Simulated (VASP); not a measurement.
# Si (Fd-3m) in VASP: a series of runs, part 2 of 2

VASP 6.6.1. Earlier steps stand in the parts before.

### Step 7. Single point, PBE, collinear spin, ferromagnetic start

Input file INCAR:

```
SYSTEM = Si
ALGO = Normal
EDIFF = 1E-6
ENCUT = 500
GGA = PE
GGA_COMPAT = .False.
ISIF = 2
ISMEAR = 0
ISPIN = 2
LASPH = .True.
LCHARG = .False.
LORBIT = 11
LREAL = .False.
LWAVE = .False.
MAGMOM = 1.41 1.41
NBANDS = 15
NELM = 200
NUPDOWN = 6.0
PREC = Accurate
SIGMA = 0.1
```

Input file KPOINTS:

```
k-points
0
Gamma
  4 4 4
  0 0 0
```

Input file POSCAR:

```
Si
1.0
    0.0000000000      2.7218511865      2.7218511865
    2.7218511865      0.0000000000      2.7218511865
    2.7218511865      2.7218511865      0.0000000000
Si
2
Direct
    0.2500000000      0.2500000000      0.2500000000
    0.0000000000      0.0000000000      0.0000000000
```

Potentials or basis: VASP PAW PBE potentials, release 64 (Si).

Run with:

```console
$ cat potpaw_PBE.64/Si/POTCAR > POTCAR
$ mpirun -np 1 vasp_std > vasp.out
```

OUTCAR:

```text
SYSTEM = Si
   EDIFF = 1E-6
   ENCUT = 500
   GGA = PE
   ISIF = 2
   ISMEAR = 0
   ISPIN = 2
   LASPH = .True.
   LORBIT = 11
   LREAL = .False.
   NELM = 200
   NUPDOWN = 6.0
   PREC = Accurate

 ion  position               nearest neighbor table
   1  0.250  0.250  0.250-   2 2.36   2 2.36   2 2.36   2 2.36
   2  0.000  0.000  0.000-   1 2.36   1 2.36   1 2.36   1 2.36

  LATTYP: Found a face centered cubic cell.
 ALAT       =     5.4437023730

  Lattice vectors:

 A1 = (   0.0000000000,   2.7218511865,   2.7218511865)
 A2 = (   2.7218511865,   0.0000000000,   2.7218511865)
 A3 = (   2.7218511865,   2.7218511865,   0.0000000000)

Analysis of symmetry for initial positions (statically):
=====================================================================
 Subroutine PRICEL returns:
 Original cell was already a primitive cell.

 Routine SETGRP: Setting up the symmetry group for a
 face centered cubic supercell.

 Subroutine GETGRP returns: Found 48 space group operations
 (whereof 24 operations were pure point group operations)
 out of a pool of 48 trial point group operations.

The static configuration has the point symmetry T_d .
 The point group associated with its full space group is O_h .

Analysis of symmetry for dynamics (positions and initial velocities):
=====================================================================
 Subroutine PRICEL returns:
 Original cell was already a primitive cell.

 Routine SETGRP: Setting up the symmetry group for a
 face centered cubic supercell.

 Subroutine GETGRP returns: Found 48 space group operations
 (whereof 24 operations were pure point group operations)
 out of a pool of 48 trial point group operations.

The dynamic configuration has the point symmetry T_d .
 The point group associated with its full space group is O_h .

Analysis of structural, dynamic, and magnetic symmetry:
=====================================================================
 Subroutine PRICEL returns:
 Original cell was already a primitive cell.

 Routine SETGRP: Setting up the symmetry group for a
 face centered cubic supercell.

 Subroutine GETGRP returns: Found 48 space group operations
 (whereof 24 operations were pure point group operations)
 out of a pool of 48 trial point group operations.

The overall configuration has the point symmetry T_d .
 The point group associated with its full space group is O_h .

 Subroutine INISYM returns: Found 48 space group operations
 (whereof 24 operations are pure point group operations),
 and found     1 'primitive' translations

----------------------------------------------------------------------------------------

                                     Primitive cell

  volume of cell :      40.3295

  direct lattice vectors                    reciprocal lattice vectors
     0.000000000  2.721851186  2.721851186    -0.183698507  0.183698507  0.183698507
     2.721851186  0.000000000  2.721851186     0.183698507 -0.183698507  0.183698507
     2.721851186  2.721851186  0.000000000     0.183698507  0.183698507 -0.183698507

  length of vectors
     3.849278863  3.849278863  3.849278863     0.318175148  0.318175148  0.318175148

  position of ions in fractional coordinates (direct lattice)
     0.250000000  0.250000000  0.250000000
     0.000000000  0.000000000  0.000000000

  ion indices of the primitive-cell ions
   primitive index   ion index
                 1           1
                 2           2
[... 76 lines left out ...]
  volume/ion in A,a.u.               =      20.16       136.08
  Fermi-wavevector in a.u.,A,eV,Ry     =   0.954766  1.804247 12.402783  0.911579
  Thomas-Fermi vector in A             =   2.083543
   LORBIT       =     11    0 simple, 1 ext, 2 COOP (PROOUT), +10 PAW based schemes
   GGA     = PE    functional components
   LHFCALC =     F    Hartree Fock is set to
   AEXX    =    0.0000 exact exchange contribution
   IVDW    =     0    specifies the selected vdW correction
   LEPSILON=     F    determine dielectric tensor
   LRPA    =     F    only Hartree local field effects (RPA)
 spin polarized calculation
 Gauss-broadening in eV      SIGMA  =   0.10
  energy-cutoff  :      500.00
  volume of cell :       40.33
 maximum number of plane-waves:      1036
   NGX = 13   NGY = 13   NGZ = 13

 number of electron       8.0000001 magnetization       5.9999865

 Free energy of the ion-electron system (eV)
  ---------------------------------------------------
  ext. energy  EPLUGINS =         0.00000000
  ---------------------------------------------------
  free energy    TOTEN  =         6.03549519 eV

  energy without entropy =        6.05440360  energy(sigma->0) =        6.04494940

 E-fermi :  -0.4836     XC(G=0):  -9.1507

 val. band max:        9.7615008150   @ k =   0.5000   0.2500   0.0000
 cond. band min:      -0.4450185752   @ k =  -0.2500   0.5000   0.2500
 fundamental gap:    -10.2065193902
 Fermi energy:         9.7988647935

 spin component 1

 k-point     1 :       0.0000    0.0000    0.0000
  band No.  band energies     occupation
      1      -7.8573      1.00000
      2       3.8650      1.00000
      3       3.8650      1.00000
      4       3.8650      1.00000
      5       6.7150      1.00000
      6       6.7150      1.00000
      7       6.7150      1.00000
      8       7.2271      1.00000
      9      11.9283      0.00000
     10      11.9283      0.00000
     11      12.4580      0.00000
     12      15.7042      0.00000
     13      15.7042      0.00000
     14      15.7042      0.00000
[... 112 lines left out ...]
      1      -3.6823      1.00000
      2      -3.6823      1.00000
      3       0.3309      1.00000
      4       0.3309      1.00000
      5       8.4827      1.00000
      6       8.4827      1.00000
      7       9.1264      1.00000
      8       9.1264      1.00000
      9      14.5171      0.00000
     10      14.5171      0.00000
     11      17.0964      0.00000
     12      17.0964      0.00000
     13      20.7435      0.00000
     14      20.7435      0.00000
     15      22.8096      0.00000
 Fermi energy:        -0.4836448233

 spin component 2

 k-point     1 :       0.0000    0.0000    0.0000
  band No.  band energies     occupation
      1      -4.6077      1.00000
      2       7.2116      0.00000
      3       7.2116      0.00000
      4       7.2116      0.00000
      5      10.0113      0.00000
      6      10.0515      0.00000
      7      10.0515      0.00000
      8      10.0515      0.00000
      9      15.2630      0.00000
     10      15.3724      0.00000
     11      15.3724      0.00000
     12      18.9011      0.00000
     13      18.9011      0.00000
     14      18.9011      0.00000
[... 113 lines left out ...]
      2      -0.4450      0.29244
      3       3.6397      0.00000
      4       3.6397      0.00000
      5      11.7606      0.00000
      6      11.7606      0.00000
      7      12.3242      0.00000
      8      12.3242      0.00000
      9      17.8235      0.00000
     10      17.8235      0.00000
     11      20.2683      0.00000
     12      20.2683      0.00000
     13      23.9344      0.00000
     14      23.9344      0.00000
     15      26.0285      0.00000

------------------------ aborting loop because EDIFF is reached ----------------------------------------

  FORCE on cell =-STRESS in cart. coord.  units (eV):
  Direction    XX          YY          ZZ          XY          YZ          ZX
  --------------------------------------------------------------------------------------
  -------------------------------------------------------------------------------------
  Total        9.6376263      9.6376263      9.6376263      0.0000000      0.0000000     -0.0000000
  in kB      382.8754648    382.8754648    382.8754648      0.0000000      0.0000000     -0.0000000
  external PRESSURE =     382.8754648 kB  Pullay stress =       0.0000000 kB

 VOLUME and BASIS-vectors are now :
 -----------------------------------------------------------------------------
  energy-cutoff  :      500.00
  volume of cell :       40.33
      direct lattice vectors                 reciprocal lattice vectors
     0.000000000  2.721851186  2.721851186    -0.183698507  0.183698507  0.183698507
     2.721851186  0.000000000  2.721851186     0.183698507 -0.183698507  0.183698507
     2.721851186  2.721851186  0.000000000     0.183698507  0.183698507 -0.183698507

 POSITION                                       TOTAL-FORCE (eV/Angst)
 -----------------------------------------------------------------------------------
      1.36093      1.36093      1.36093        -0.000000     -0.000000      0.000000
      0.00000      0.00000      0.00000         0.000000      0.000000     -0.000000
 -----------------------------------------------------------------------------------
    total drift:                                0.000000      0.000000     -0.000000

  FREE ENERGIE OF THE ION-ELECTRON SYSTEM (eV)
  ---------------------------------------------------
  free  energy   TOTEN  =         6.0354951917 eV

  energy  without entropy=        6.0544036005  energy(sigma->0) =        6.04494940

 total charge

# of ion       s       p       d       tot
------------------------------------------
    1        0.724   0.812   0.000   1.536
    2        0.724   0.812   0.000   1.536
--------------------------------------------------
tot          1.449   1.623   0.000   3.072

 magnetization (x)

# of ion       s       p       d       tot
------------------------------------------
    1        0.293   0.769   0.000   1.062
    2        0.293   0.769   0.000   1.062
--------------------------------------------------
tot          0.586   1.538   0.000   2.123
```

OSZICAR:

```text
N       E                     dE             d eps       ncg     rms          rms(c)
DAV:   1     0.287772903671E+02    0.28777E+02   -0.30603E+03   480   0.388E+02
DAV:   2     0.821503072621E+01   -0.20562E+02   -0.18986E+02   663   0.750E+01
DAV:   3     0.746838584363E+01   -0.74664E+00   -0.74136E+00   571   0.113E+01
DAV:   4     0.746298975167E+01   -0.53961E-02   -0.53948E-02   620   0.119E+00
DAV:   5     0.746293412671E+01   -0.55625E-04   -0.55623E-04   571   0.111E-01    0.713E+00
DAV:   6     0.638608367855E+01   -0.10769E+01   -0.49942E-01   557   0.252E+00    0.293E+00
DAV:   7     0.604133601357E+01   -0.34475E+00   -0.18484E-01   529   0.134E+00    0.140E+00
DAV:   8     0.602891566171E+01   -0.12420E-01   -0.20471E-02   571   0.612E-01    0.469E-01
DAV:   9     0.603547341932E+01    0.65578E-02   -0.24235E-03   522   0.224E-01    0.109E-01
DAV:  10     0.603553330968E+01    0.59890E-04   -0.61290E-05   635   0.327E-02    0.441E-02
DAV:  11     0.603550034905E+01   -0.32961E-04   -0.19360E-05   543   0.194E-02    0.216E-02
DAV:  12     0.603549563934E+01   -0.47097E-05   -0.13924E-05   606   0.144E-02    0.222E-03
DAV:  13     0.603549519171E+01   -0.44763E-06   -0.63546E-07   444   0.345E-03
   1 F= 0.60354952E+01 E0= 0.60449494E+01  d E =-.189084E-01  mag=     6.0000
```

Run time: 10 s. Hardware: 1 thread of AMD EPYC 9R45 (Zen 5), shared host; peak memory 0.12 GiB.

Results:

- Free energy: 6.0355 eV
- Pressure: 38.3 GPa
- Net moment: 6.00 μB per cell
- Site moments: Si +1.06 μB
- Valence electrons inside the program's atomic spheres: Si 1.54

Caveat: the k points lie up to 0.50 Å⁻¹ apart; the moment is held away from its start; the total moment is fixed, so each spin has its own Fermi level.

### Step 8. Overview

```csv
spin,fixed moment (μB),k mesh,smearing,gap on the mesh (eV),pressure (GPa)
off,-,8 × 8 × 8,gaussian 0.01 eV,0.63,1.3
off,-,8 × 8 × 8,tetrahedron,0.63,1.3
"collinear, ferromagnetic start",6.0,4 × 4 × 4,gaussian 0.1 eV,-,38.3
```

Alike in all rows: task single point; level PBE; potentials or basis VASP PAW PBE potentials, release 64 (Si); cell as given; cutoff (eV) 500.

Caveats: some runs use coarse meshes; the moment is held away from its start (some runs); the total moment is fixed, so each spin has its own Fermi level (some runs).

Total energies depend on the potentials used, so only differences within one code and one set of settings carry meaning.
